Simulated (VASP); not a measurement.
# HfO2: structure and properties in VASP, part 2 of 2

What structure does HfO2 take at this level, and what are its properties? The start is a cell from a database of measured crystal structures.

VASP 6.6.1, plane waves and PAW; the level of theory is named at each step.

So far, gap on the k-mesh (eV): step 2 (relaxing cell and atoms (LDA)) 3.99; step 6 (density of states (LDA)) 3.96; step 7 (vibrations at Γ (LDA)) 3.99.

## Step 8: Band structure (LDA + SOC)

This step: LDA, spin-orbit coupling; plane waves and PAW (Hf_pv, O) (VASP 6.6.1).

Levels along the symmetry lines show where the bands peak and cross; KPOINTS_OPT computes them in the converged potential. Spin-orbit coupling needs spinors and the noncollinear program, where each band holds one electron.

Input file INCAR:

```
SYSTEM = HfO2
PREC = Accurate
ENCUT = 520
EDIFF = 1E-06
NELM = 100
ISMEAR = 0
SIGMA = 0.05
LREAL = .FALSE.
ALGO = Normal
GGA = CA
LNONCOLLINEAR = .TRUE.
MAGMOM = 0 0 0 0 0 0 0 0 0 0 0 0 0 0 0 0 0 0 0 0 0 0 0 0 0 0 0 0 0 0 0 0 0 0 0 0
NBANDS = 112
GGA_COMPAT = .FALSE.
LASPH = .TRUE.
LSORBIT = .TRUE.
LMAXMIX = 4
LORBIT = 11
LWAVE = .FALSE.
LCHARG = .FALSE.
KPAR = 8
```

Input file POSCAR:

```
HfO2
1.0
    5.0336813413      0.0000000000     -0.0097849108
    0.0000000000      5.1235478694      0.0000000000
   -0.8545688471      0.0000000000      5.1268384580
Hf O
4 8
Direct
    0.2778888584      0.0425467018      0.2080372774
    0.7221111416      0.5425467018      0.2919627226
    0.7221111416      0.9574532982      0.7919627226
    0.2778888584      0.4574532982      0.7080372774
    0.4463862549      0.7584811642      0.4815818632
    0.5536137451      0.2584811642      0.0184181368
    0.5536137451      0.2415188358      0.5184181368
    0.4463862549      0.7415188358      0.9815818632
    0.0728063666      0.3405070174      0.3380925450
    0.9271936334      0.8405070174      0.1619074550
    0.9271936334      0.6594929826      0.6619074550
    0.0728063666      0.1594929826      0.8380925450
```

Input file KPOINTS:

```
Automatic mesh
0
Gamma
4 4 4
0 0 0
```

Input file KPOINTS_OPT:

```
Line mode
12
Line-mode
Reciprocal
  0.00000000   0.00000000   0.00000000 GAMMA
  0.00000000   0.00000000   0.50000000 Y

  0.00000000   0.00000000   0.50000000 Y
 -0.43139056   0.00000000   0.57409106 H

 -0.43139056   0.00000000   0.57409106 H
 -0.50000000   0.00000000   0.50000000 C

 -0.50000000   0.00000000   0.50000000 C
 -0.50000000   0.50000000   0.50000000 E

 -0.50000000   0.50000000   0.50000000 E
 -0.56860944   0.50000000   0.42590894 M1

 -0.56860944   0.50000000   0.42590894 M1
 -0.50000000   0.50000000   0.00000000 A

 -0.50000000   0.50000000   0.00000000 A
 -0.50000000   0.00000000   0.00000000 X

 -0.50000000   0.00000000   0.00000000 X
 -0.56860944   0.00000000   0.42590894 H1

 -0.43139056   0.50000000   0.57409106 M
  0.00000000   0.50000000   0.50000000 D

  0.00000000   0.50000000   0.50000000 D
  0.00000000   0.50000000   0.00000000 Z

  0.00000000   0.00000000   0.50000000 Y
  0.00000000   0.50000000   0.50000000 D
```

PAW data sets: Hf_pv and O (LDA family, release 64).

The run is started by

```
> mpirun -np 8 vasp_ncl
```

Elapsed: 5.6 min, on 8 MPI ranks of Intel Xeon 6975P-C (Granite Rapids), shared host; peak memory 9.8 GiB; 44 min of CPU time.

This step gave:

```
SCF cycles                        : 15
bands                             : 112
irreducible k-points              : 30
free energy (TOTEN)               : -135.5571 eV
Fermi energy                      : 3.527 eV
pressure                          : 0.1979 GPa
least gap on mesh and path        : 3.907 eV
least direct gap on mesh and path : 3.988 eV
conduction bottom at k            : 0.5, 0, 0
least direct gap at k             : -0.5187, 0, 0.1162
```

On-site spin-orbit energy by atom:

```csv
atom,on-site spin-orbit energy (eV)
Hf1,-1.28
Hf2,-1.28
Hf3,-1.28
Hf4,-1.28
O5,0.00
O6,0.00
O7,0.00
O8,0.00
O9,0.00
O10,0.00
O11,0.00
O12,0.00
```

The electronic bands at the labelled points (eV, zero at the valence-band top; v1 is the highest filled band, c1 the lowest empty one):

```csv
point,v4,v3,v2,v1,c1,c2,c3,c4
Γ,-0.17,-0.17,0.00,0.00,4.37,4.37,5.09,5.09
0.55 of the way,-0.38,-0.38,-0.24,-0.24,4.50,4.50,4.85,4.85
Y,-0.49,-0.49,-0.49,-0.49,4.66,4.66,4.66,4.66
0.55 of the way,-0.45,-0.45,-0.37,-0.37,4.35,4.35,4.59,4.59
H,-0.64,-0.64,-0.32,-0.32,4.18,4.18,4.42,4.42
0.55 of the way,-0.54,-0.54,-0.39,-0.39,4.23,4.23,4.34,4.34
C,-0.46,-0.46,-0.46,-0.46,4.28,4.28,4.28,4.28
0.55 of the way,-0.66,-0.66,-0.66,-0.66,4.32,4.32,4.37,4.37
E,-0.76,-0.76,-0.68,-0.68,4.49,4.49,4.52,4.52
0.55 of the way,-0.75,-0.75,-0.68,-0.68,4.50,4.50,4.53,4.53
M1,-0.73,-0.73,-0.67,-0.67,4.51,4.51,4.54,4.54
0.55 of the way,-0.76,-0.76,-0.74,-0.74,4.63,4.63,4.65,4.65
A,-0.64,-0.64,-0.64,-0.64,4.69,4.69,4.69,4.69
0.55 of the way,-0.62,-0.62,-0.35,-0.35,4.20,4.20,4.69,4.69
X,-0.40,-0.40,-0.10,-0.10,3.91,3.91,5.08,5.08
0.45 of the way,-0.45,-0.45,-0.05,-0.05,3.97,3.97,4.89,4.89
H1,-0.64,-0.64,-0.32,-0.32,4.18,4.18,4.42,4.42
jump to M,-0.73,-0.73,-0.67,-0.67,4.51,4.51,4.54,4.54
0.45 of the way,-0.65,-0.65,-0.61,-0.61,4.60,4.60,4.61,4.61
D,-0.66,-0.66,-0.59,-0.59,4.84,4.84,4.88,4.88
0.55 of the way,-0.55,-0.55,-0.50,-0.50,4.92,4.92,4.94,4.94
Z,-0.46,-0.46,-0.46,-0.46,4.95,4.95,4.95,4.95
jump to Y,-0.49,-0.49,-0.49,-0.49,4.66,4.66,4.66,4.66
0.55 of the way,-0.62,-0.62,-0.62,-0.62,4.71,4.71,4.77,4.77
D,-0.66,-0.66,-0.59,-0.59,4.84,4.84,4.88,4.88
```

Of the projections kept (Hf, O), the largest for each band there; the rest of the weight can lie on other orbitals:

```csv
point,v4,v3,v2,v1,c1,c2,c3,c4
Γ,O 0.91,O 0.91,O 0.99,O 0.99,Hf 0.95,Hf 0.95,Hf 0.98,Hf 0.98
Y,O 0.92,O 0.92,O 0.92,O 0.92,Hf 0.83,Hf 0.83,Hf 0.83,Hf 0.83
H,O 0.87,O 0.87,O 0.94,O 0.94,Hf 0.87,Hf 0.87,Hf 0.87,Hf 0.87
C,O 0.92,O 0.92,O 0.92,O 0.92,Hf 0.87,Hf 0.87,Hf 0.87,Hf 0.87
E,O 0.86,O 0.86,O 0.86,O 0.86,Hf 0.82,Hf 0.82,Hf 0.84,Hf 0.84
M1,O 0.87,O 0.87,O 0.87,O 0.87,Hf 0.82,Hf 0.82,Hf 0.83,Hf 0.83
```

The gap moves by -0.02 eV against LDA, which ran on another mesh.

On this path the gap is indirect, 3.91 eV, with the valence top at Γ and the conduction bottom at X. The least direct gap is 3.99 eV.

## Step 9: Band structure (TB-mBJ)

This step: TB-mBJ; plane waves and PAW (Hf_pv, O) (VASP 6.6.1).

Levels along the symmetry lines show where the bands peak and cross; KPOINTS_OPT computes them in the converged potential. TB-mBJ is a local potential fitted to gaps: it costs far less than a hybrid but gives no energy.

Input file INCAR:

```
SYSTEM = HfO2
PREC = Accurate
ENCUT = 520
EDIFF = 1E-06
NELM = 150
ISMEAR = 0
SIGMA = 0.05
LREAL = .FALSE.
ALGO = Normal
METAGGA = MBJ
LASPH = .TRUE.
NBANDS = 72
LORBIT = 11
LWAVE = .FALSE.
LCHARG = .FALSE.
KPAR = 8
```

POSCAR is that of step 8.

Input file KPOINTS:

```
Automatic mesh
0
Gamma
5 5 5
0 0 0
```

KPOINTS_OPT is that of step 8.

The run is started by

```
> mpirun -np 8 vasp_std
```

It took 2.4 min on 8 MPI ranks; peak memory 5.3 GiB; 19 min of CPU time.

This functional is a potential without an energy, so its energies, forces and stress mean nothing and are not read. The PAW data sets were made with LDA, a small mismatch for this functional.

Numbers from this step:

```
SCF cycles                        : 46
bands                             : 72
irreducible k-points              : 39
Fermi energy                      : 4.780 eV
least gap on mesh and path        : 5.735 eV
least direct gap on mesh and path : 5.802 eV
conduction bottom at k            : -0.5, 0, 0
least direct gap at k             : -0.5125, 0, 0.07744
```

Electronic bands along the path, in eV, zero at the valence-band top; v1 is the highest filled band, c1 the lowest empty one:

```csv
point,v4,v3,v2,v1,c1,c2,c3,c4
Γ,-0.67,-0.58,-0.29,0.00,6.32,6.84,6.98,7.26
0.55 of the way,-0.81,-0.62,-0.47,-0.21,6.40,6.65,6.82,7.22
Y,-0.95,-0.95,-0.46,-0.46,6.49,6.49,6.94,6.94
0.55 of the way,-1.04,-0.72,-0.44,-0.41,6.20,6.42,6.90,7.04
H,-1.15,-0.72,-0.59,-0.30,6.02,6.26,7.08,7.19
0.55 of the way,-1.11,-0.88,-0.50,-0.37,6.07,6.18,7.12,7.16
C,-1.01,-1.01,-0.43,-0.43,6.13,6.13,7.14,7.14
0.55 of the way,-0.87,-0.87,-0.61,-0.61,6.21,6.21,7.13,7.13
E,-1.11,-1.11,-0.72,-0.72,6.37,6.37,7.04,7.04
0.55 of the way,-1.11,-1.11,-0.72,-0.72,6.37,6.37,7.05,7.05
M1,-1.10,-1.10,-0.71,-0.71,6.37,6.37,7.07,7.07
0.55 of the way,-1.12,-1.12,-0.70,-0.70,6.39,6.39,7.04,7.04
A,-1.08,-1.08,-0.63,-0.63,6.40,6.40,7.02,7.02
0.55 of the way,-0.89,-0.67,-0.63,-0.28,5.98,6.45,7.08,7.18
X,-0.84,-0.63,-0.41,-0.07,5.73,6.85,6.95,7.00
0.45 of the way,-0.95,-0.91,-0.47,-0.05,5.80,6.67,6.94,7.15
H1,-1.15,-0.72,-0.59,-0.30,6.02,6.26,7.08,7.19
jump to M,-1.10,-1.10,-0.71,-0.71,6.37,6.37,7.07,7.07
0.45 of the way,-1.01,-1.01,-0.65,-0.65,6.44,6.44,7.19,7.19
D,-0.88,-0.88,-0.69,-0.69,6.64,6.64,6.98,6.98
0.55 of the way,-0.84,-0.84,-0.58,-0.58,6.66,6.66,7.15,7.15
Z,-0.82,-0.82,-0.53,-0.53,6.67,6.67,7.30,7.30
jump to Y,-0.95,-0.95,-0.46,-0.46,6.49,6.49,6.94,6.94
0.55 of the way,-0.82,-0.82,-0.61,-0.61,6.57,6.57,7.06,7.06
D,-0.88,-0.88,-0.69,-0.69,6.64,6.64,6.98,6.98
```

Of the projections kept (Hf, O), the largest for each band there; the rest of the weight can lie on other orbitals:

```csv
point,v4,v3,v2,v1,c1,c2,c3,c4
Γ,O 0.92,O 0.90,O 0.91,O 1.00,Hf 0.97,Hf 0.99,Hf 0.87,Hf 0.89
Y,O 0.90,O 0.90,O 0.94,O 0.94,Hf 0.89,Hf 0.89,Hf 0.96,Hf 0.96
H,O 0.83,O 0.88,O 0.94,O 0.95,Hf 0.92,Hf 0.92,Hf 0.89,Hf 0.87
C,O 0.87,O 0.87,O 0.94,O 0.94,Hf 0.92,Hf 0.92,Hf 0.88,Hf 0.88
E,O 0.84,O 0.84,O 0.88,O 0.88,Hf 0.89,Hf 0.89,Hf 0.94,Hf 0.94
M1,O 0.84,O 0.84,O 0.89,O 0.89,Hf 0.89,Hf 0.89,Hf 0.94,Hf 0.94
```

The gap moves by +1.81 eV against LDA.

## Step 10: Total energy, forces and stress (LDA), changed input

This step: LDA; plane waves and PAW (Hf_pv, O) (VASP 6.6.1).

A single point gives energy, forces and stress at these settings. Some settings are moved from the usual, to see what they do.

Input file INCAR:

```
SYSTEM = HfO2
PREC = Accurate
ENCUT = 520
EDIFF = 1E-06
NELM = 100
ISMEAR = 0
SIGMA = 0.05
LREAL = On
ALGO = Normal
GGA = CA
NBANDS = 56
LASPH = .TRUE.
LORBIT = 11
LWAVE = .FALSE.
LCHARG = .FALSE.
KPAR = 8
ISIF = 2
ISYM = -1
NELECT = 88.1
```

POSCAR is that of step 9.

KPOINTS is that of step 9.

The run is started by

```
> mpirun -np 8 vasp_std
```

Run time: 81 s. Hardware: 8 MPI ranks; peak memory 4.8 GiB; 11 min of CPU time.

The run converged; its settings lie outside those of the reference runs, so its numbers are set aside.

Settings moved from the usual: ISYM = -1, LREAL = On and NELECT = 88.1.

NELECT differs from the neutral count, so the cell is charged against a uniform background: another system, not a numerical setting. ISYM = -1 switches symmetry off, which costs time and should not change a single point.

## Step 11: Results

```
relaxed volume                                             : 11.01 Å³/atom
relaxed conventional cell a, b, c                          : 5.034, 5.124, 5.198 Å; angles 90.0, 99.6, 90.0°
space group after relaxing, within 0.02 Å                  : P2_1/c (No. 14)
band gap                                                   : 3.93 eV, indirect (least direct gap of that run 4.01 eV)
gap among the points of the DOS mesh alone, an upper bound : 3.96 eV
electronic dielectric constant, mean                       : 4.92
ionic part of the static dielectric constant, mean         : 12.0
highest zone-centre mode                                   : 783 cm⁻¹
band gap (LDA + SOC)                                       : 3.91 eV, indirect (least direct gap of that run 3.99 eV)
band gap (TB-mBJ)                                          : 5.73 eV, indirect (least direct gap of that run 5.80 eV)
```

**Reading.** With LDA, HfO2 relaxes to 11.01 Å³/atom in space group P2_1/c (held by the symmetry of the run) and has an indirect gap of 3.93 eV. Against the listed cell the volume lies -4.5 % (a -1.6 %, b -1.2 %, c -1.6 %). Vibrations at Γ (LDA): The infrared spectrum is led by the line at 329 cm⁻¹, followed by 411 and 366. Vibrations at Γ (LDA): The highest mode saved in this list at Γ, 783.3 cm⁻¹, is mostly motion of O (99 % of the kinetic energy). Band structure (LDA + SOC): On this path the gap is indirect, 3.91 eV, with the valence top at Γ and the conduction bottom at X. The least direct gap is 3.99 eV. Band structure (TB-mBJ): The path shows an indirect gap of 5.73 eV (valence top at Γ, conduction bottom at X). The least direct gap is 5.80 eV. The other levels ran on the cell relaxed with LDA, and without spin-orbit coupling unless named. Semilocal functionals usually underestimate gaps. Modes at Γ alone can't show that the crystal is stable at other wave vectors, and the LO-TO splitting is not included. No search among competing phases was made, and a listed structure need not be the one stable at ambient conditions. All values are for a static lattice at zero temperature.

[Lines on the potential files, build, host, timing and source positions are cut from VASP's logs without a mark.]

[Logs are printed without paths, hosts, clocks, repeated set-up lines and the standing remarks that a program may print on its own settings, such as how far it seeks lower states.]

[Hosts, paths, dates, database ids (printed as entryN), source tags and the programs' standing remarks are cut or masked in the printed files.]

[A measured line is paired with the nearest computed mode of its activity, which favours agreement.]

[In band tables of VASP the shares of atoms and orbitals are scaled to a sum of 1 inside the atoms' spheres.]
